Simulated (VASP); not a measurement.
# SrAlGe (P-6m2) in VASP: single point with PBEsol

Aim: the single point of SrAlGe with PBEsol.

Everything below comes from runs of VASP 6.6.1. Logs are shortened: lines on timing, memory, paths and dates and some standing lists are left out, and cuts for length are marked.

### 1 The structure

The structure is hexagonal, space group P-6m2 (No. 187). Conventional cell: a = 4.297 Å, b = 4.297 Å, c = 4.779 Å, α = 90.00°, β = 90.00°, γ = 120.00°. Around Sr (site symmetry -6m2) lie 6 Al at 3.44 Å and 6 Ge at 3.44 Å. Around Al (site symmetry -6m2) lie 3 Ge at 2.48 Å. Ge (site symmetry -6m2) has 3 Al at 2.48 Å as nearest neighbours.

The cell comes from a database or a generator and needn't be the stable form of this composition.

### 2 Single point, PBEsol

The input, INCAR:

```
PREC = Accurate
ENCUT = 520
EDIFF = 1E-7
ISMEAR = 1
SIGMA = 0.1
LREAL = F
LASPH = T
NELM = 100
ALGO = Normal
ISIF = 2
LWAVE = F
LCHARG = T
GGA = PS
LELF = T
LVHAR = T
NBANDS = 20
```

The input, KPOINTS:

```
Automatic mesh
0
Gamma
  6 6 5
```

The input, POSCAR:

```
SrAlGe
1.0
    4.2965194800      0.0000000000      0.0000000000
   -2.1482597400      3.7208950200      0.0000000000
    0.0000000000      0.0000000000      4.7790221900
Sr Al Ge
1 1 1
Direct
    0.0000000000      0.0000000000      0.0000000000
    0.6666666667      0.3333333333      0.5000000000
    0.3333333333      0.6666666667      0.5000000000
```

Potentials or basis: VASP PAW PBE potentials, release 64 (Sr_sv, Al, Ge_d).

Command:

```console
> cat potpaw_PBE.64/Sr_sv/POTCAR potpaw_PBE.64/Al/POTCAR potpaw_PBE.64/Ge_d/POTCAR > POTCAR
> mpirun -np 1 vasp_std > vasp.out
```

OUTCAR:

```text
PREC = Accurate
   ENCUT = 520
   EDIFF = 1E-7
   ISMEAR = 1
   LREAL = F
   LASPH = T
   NELM = 100
   ISIF = 2
   GGA = PS

 ion  position               nearest neighbor table
   1  0.000  0.000  0.000-   2 3.44   3 3.44   2 3.44   3 3.44   2 3.44   2 3.44   3 3.44   3 3.44
                             2 3.44   2 3.44   3 3.44   3 3.44
   2  0.667  0.333  0.500-   3 2.48   3 2.48   3 2.48   1 3.44   1 3.44   1 3.44   1 3.44   1 3.44
                             1 3.44
   3  0.333  0.667  0.500-   2 2.48   2 2.48   2 2.48   1 3.44   1 3.44   1 3.44   1 3.44   1 3.44
                             1 3.44

  LATTYP: Found a hexagonal cell.
 ALAT       =     4.2965194800
 C/A-ratio  =     1.1123008315

  Lattice vectors:

 A1 = (   4.2965194800,   0.0000000000,   0.0000000000)
 A2 = (  -2.1482597400,   3.7208950200,   0.0000000000)
 A3 = (   0.0000000000,   0.0000000000,   4.7790221900)

Analysis of symmetry for initial positions (statically):
=====================================================================
 Subroutine PRICEL returns:
 Original cell was already a primitive cell.

 Routine SETGRP: Setting up the symmetry group for a
 hexagonal supercell.

 Subroutine GETGRP returns: Found 12 space group operations
 (whereof 12 operations were pure point group operations)
 out of a pool of 24 trial point group operations.

The static configuration has the point symmetry D_3h.

Analysis of symmetry for dynamics (positions and initial velocities):
=====================================================================
 Subroutine PRICEL returns:
 Original cell was already a primitive cell.

 Routine SETGRP: Setting up the symmetry group for a
 hexagonal supercell.

 Subroutine GETGRP returns: Found 12 space group operations
 (whereof 12 operations were pure point group operations)
 out of a pool of 24 trial point group operations.

The dynamic configuration has the point symmetry D_3h.

 Subroutine INISYM returns: Found 12 space group operations
 (whereof 12 operations are pure point group operations),
 and found     1 'primitive' translations

----------------------------------------------------------------------------------------

                                     Primitive cell

  volume of cell :      76.4017

  direct lattice vectors                    reciprocal lattice vectors
     4.296519480  0.000000000  0.000000000     0.232746530  0.134376272  0.000000000
    -2.148259740  3.720895020  0.000000000     0.000000000  0.268752543  0.000000000
     0.000000000  0.000000000  4.779022190     0.000000000  0.000000000  0.209247825

  length of vectors
     4.296519480  4.296519482  4.779022190     0.268752543  0.268752543  0.209247825

  position of ions in fractional coordinates (direct lattice)
     0.000000000  0.000000000  0.000000000
     0.666666667  0.333333333  0.500000000
     0.333333333  0.666666667  0.500000000

  ion indices of the primitive-cell ions
   primitive index   ion index
                 1           1
                 2           2
                 3           3

----------------------------------------------------------------------------------------

 KPOINTS: Automatic mesh

Automatic generation of k-mesh.
 Grid dimensions read from file:
 generate k-points for:    6    6    5

 Generating k-lattice:

  Cartesian coordinates                     Fractional coordinates (reciprocal lattice)
     0.038791088  0.022396045  0.000000000     0.166666667  0.000000000  0.000000000
     0.000000000  0.044792091  0.000000000     0.000000000  0.166666667  0.000000000
     0.000000000  0.000000000  0.041849565     0.000000000  0.000000000  0.200000000

  Length of vectors
     0.044792091  0.044792091  0.041849565

  Shift w.r.t. Gamma in fractional coordinates (k-lattice)
     0.000000000  0.000000000  0.000000000

 Subroutine IBZKPT returns following result:
 ===========================================

 Found     21 irreducible k-points:

 Following reciprocal coordinates:
            Coordinates               Weight
  0.000000  0.000000  0.000000      1.000000
  0.166667 -0.000000  0.000000      6.000000
  0.333333 -0.000000  0.000000      6.000000
  0.500000 -0.000000  0.000000      3.000000
  0.166667  0.166667  0.000000      6.000000
  0.333333  0.166667  0.000000     12.000000
[... 13 lines left out ...]
  0.333333  0.166667  0.400000     24.000000
  0.333333  0.333333  0.400000      4.000000
   k-points           NKPTS =     21   k-points in BZ     NKDIM =     21   number of bands    NBANDS=     20
   number of dos      NEDOS =    301   number of ions     NIONS =      3
   total plane-waves  NPLWV =  36864
   dimension x,y,z NGX =    32 NGY =   32 NGZ =   36
   dimension x,y,z NGXF=    64 NGYF=   64 NGZF=   72
   ions per type =               1   1   1
   NGX,Y,Z   is equivalent  to a cutoff of  12.38, 12.38, 12.52 a.u.
   NGXF,Y,Z  is equivalent  to a cutoff of  24.76, 24.76, 25.05 a.u.
 SYSTEM =  unknown system
   PREC   = accura    normal or accurate (medium, high low for compatibility)
   ISTART =      0    job   : 0-new  1-cont  2-samecut
   ICHARG =      2    charge: 1-file 2-atom 10-const
   ISPIN  =      1    spin polarized calculation?
   LNONCOLLINEAR =      F non collinear calculations
   LSORBIT =      F    spin-orbit coupling
   LASPH  =      T    aspherical Exc in radial PAW
   ENCUT  =  520.0 eV  38.22 Ry    6.18 a.u.   7.99  7.99  8.89*2*pi/ulx,y,z
   NELM   =    100;   NELMIN=  2; NELMDL= -5     # of ELM steps
   EDIFF  = 0.1E-06   stopping-criterion for ELM
   LREAL  =      F    real-space projection
   EDIFFG = 0.1E-05   stopping-criterion for IOM
   NSW    =      0    number of steps for IOM
   IBRION =     -1    ionic relax: 0-MD 1-quasi-New 2-CG
   NFREE  =      0    steps in history (QN), initial steepest desc. (CG)
   ISIF   =      2    stress and relaxation
   ISYM   =      2    0-nonsym 1-usesym 2-fastsym
   POTIM  = 0.5000    time-step for ionic-motion
   TEBEG  =    0.0;   TEEND  =   0.0 temperature during run
   PSTRESS=    0.0 pullay stress
   NELECT =      27.0000    total number of electrons
   NUPDOWN=      -1.0000    fix difference up-down
   EMIN   =  10.00;   EMAX   =-10.00  energy-range for DOS
   EFERMI =   0.00;   METHOD = LEGACY
   ISMEAR =     1;   SIGMA  =   0.10  broadening in eV -4-tet -1-fermi 0-gaus
   EFERMI_NEDOS =   21; number of points for ismear=-14 and -15
   IALGO  =     38    algorithm
   IMIX   =      4    mixing-type and parameters
     AMIX     =   0.40;   BMIX     =  1.00
     AMIX_MAG =   1.60;   BMIX_MAG =  1.00
  volume/ion in A,a.u.               =      25.47       171.86
  Fermi-wavevector in a.u.,A,eV,Ry     =   1.157431  2.187227 18.226988  1.339646
  Thomas-Fermi vector in A             =   2.294042
   LORBIT       =      0    0 simple, 1 ext, 2 COOP (PROOUT), +10 PAW based schemes
   GGA     = PS    functional components
   LHFCALC =     F    Hartree Fock is set to
   AEXX    =    0.0000 exact exchange contribution
   IVDW    =     0    specifies the selected vdW correction
   LEPSILON=     F    determine dielectric tensor
   LRPA    =     F    only Hartree local field effects (RPA)
 non-spin polarized calculation
 Methfessel and Paxton  Order N= 1 SIGMA  =   0.10
  energy-cutoff  :      520.00
  volume of cell :       76.40
 maximum number of plane-waves:      2082
 NGX is ok and might be reduce to    32
   NGX = 15   NGY = 15   NGZ = 17

 number of electron      26.9999997 magnetization

 Free energy of the ion-electron system (eV)
  ---------------------------------------------------
  ext. energy  EPLUGINS =         0.00000000
  ---------------------------------------------------
  free energy    TOTEN  =       -12.32295900 eV

  energy without entropy =      -12.31840053  energy(sigma->0) =      -12.32143951

 E-fermi :   4.2718     XC(G=0):  -9.5198

 val. band max:        4.2198112217   @ k =   0.3333  -0.0000   0.2000
 cond. band min:       4.2770738700   @ k =   0.1667  -0.0000   0.0000
 fundamental gap:      0.0572626483
 Fermi energy:         4.2718157307

 k-point     1 :       0.0000    0.0000    0.0000
  band No.  band energies     occupation
      1     -31.0380      2.00000
      2     -19.9014      2.00000
      3     -19.9014      2.00000
      4     -19.8775      2.00000
      5     -19.8690      2.00000
      6     -19.8690      2.00000
[... 12 lines left out ...]
     19       8.4818      0.00000
     20       8.7602      0.00000

 k-point     2 :       0.1667   -0.0000    0.0000
  band No.  band energies     occupation
      1     -31.0355      2.00000
      2     -19.9015      2.00000
      3     -19.9005      2.00000
      4     -19.8769      2.00000
      5     -19.8695      2.00000
      6     -19.8691      2.00000
[... 12 lines left out ...]
     19       8.1511      0.00000
     20       8.5592      0.00000

 k-point     3 :       0.3333   -0.0000    0.0000
  band No.  band energies     occupation
      1     -31.0306      2.00000
      2     -19.9018      2.00000
      3     -19.8987      2.00000
      4     -19.8757      2.00000
      5     -19.8703      2.00000
      6     -19.8693      2.00000
[... 12 lines left out ...]
     19       8.6871      0.00000
     20       9.7954      0.00000

 k-point     4 :       0.5000   -0.0000    0.0000
  band No.  band energies     occupation
      1     -31.0281      2.00000
      2     -19.9020      2.00000
      3     -19.8978      2.00000
      4     -19.8751      2.00000
      5     -19.8708      2.00000
      6     -19.8694      2.00000
[... 360 lines left out ...]
 k-point    20 :       0.3333    0.1667    0.4000
  band No.  band energies     occupation
      1     -31.0270      2.00000
      2     -19.9014      2.00000
      3     -19.8985      2.00000
      4     -19.8745      2.00000
      5     -19.8704      2.00000
      6     -19.8698      2.00000
[... 12 lines left out ...]
     19       9.5883      0.00000
     20      10.0661      0.00000

 k-point    21 :       0.3333    0.3333    0.4000
  band No.  band energies     occupation
      1     -31.0258      2.00000
      2     -19.9001      2.00000
      3     -19.8994      2.00000
      4     -19.8742      2.00000
      5     -19.8705      2.00000
      6     -19.8698      2.00000
[... 12 lines left out ...]
     19       9.3185      0.00000
     20       9.4016      0.00000

------------------------ aborting loop because EDIFF is reached ----------------------------------------

  FORCE on cell =-STRESS in cart. coord.  units (eV):
  Direction    XX          YY          ZZ          XY          YZ          ZX
  --------------------------------------------------------------------------------------
  -------------------------------------------------------------------------------------
  Total       -0.3086123     -0.3086123     -0.9909190      0.0000000      0.0000000      0.0000000
  in kB       -6.4717327     -6.4717327    -20.7799972      0.0000000      0.0000000      0.0000000
  external PRESSURE =     -11.2411542 kB  Pullay stress =       0.0000000 kB

 VOLUME and BASIS-vectors are now :
 -----------------------------------------------------------------------------
  energy-cutoff  :      520.00
  volume of cell :       76.40
      direct lattice vectors                 reciprocal lattice vectors
     4.296519480  0.000000000  0.000000000     0.232746530  0.134376272  0.000000000
    -2.148259740  3.720895020  0.000000000     0.000000000  0.268752543  0.000000000
     0.000000000  0.000000000  4.779022190     0.000000000  0.000000000  0.209247825

 POSITION                                       TOTAL-FORCE (eV/Angst)
 -----------------------------------------------------------------------------------
      0.00000      0.00000      0.00000        -0.000000      0.000000      0.000000
      2.14826      1.24030      2.38951        -0.000000      0.000000      0.000000
     -0.00000      2.48060      2.38951         0.000000      0.000000      0.000000
 -----------------------------------------------------------------------------------
    total drift:                                0.000002     -0.000001     -0.000000

  FREE ENERGIE OF THE ION-ELECTRON SYSTEM (eV)
  ---------------------------------------------------
  free  energy   TOTEN  =       -12.3229589984 eV

  energy  without entropy=      -12.3184005346  energy(sigma->0) =      -12.32143951
```

It took 20 s on 1 thread of Intel Xeon Platinum 8488C (Sapphire Rapids), shared host; peak memory 0.19 GiB.

Results:

| Property | Result |
| --- | --- |
| Free energy | -12.3230 eV |
| Pressure | -1.1 GPa |
| Band gap on the k mesh | none (metal or under the smearing width) |

Levels at points of the mesh, in eV from the Fermi level:
```tsv
k point	band 9	band 10	band 11	band 12	band 13	band 14	band 15	band 16	band 17	band 18
(0.00, 0.00, 0.00)	-17.28	-10.20	-1.64	-1.23	-1.23	-0.60	0.60	2.75	2.75	4.21
(0.50, 0.00, 0.00)	-17.33	-8.68	-5.98	-2.08	-1.36	-0.51	1.60	2.63	3.20	3.44
```

Caveat: the PAW data sets were made with another functional, which shifts forces and pressure a little.
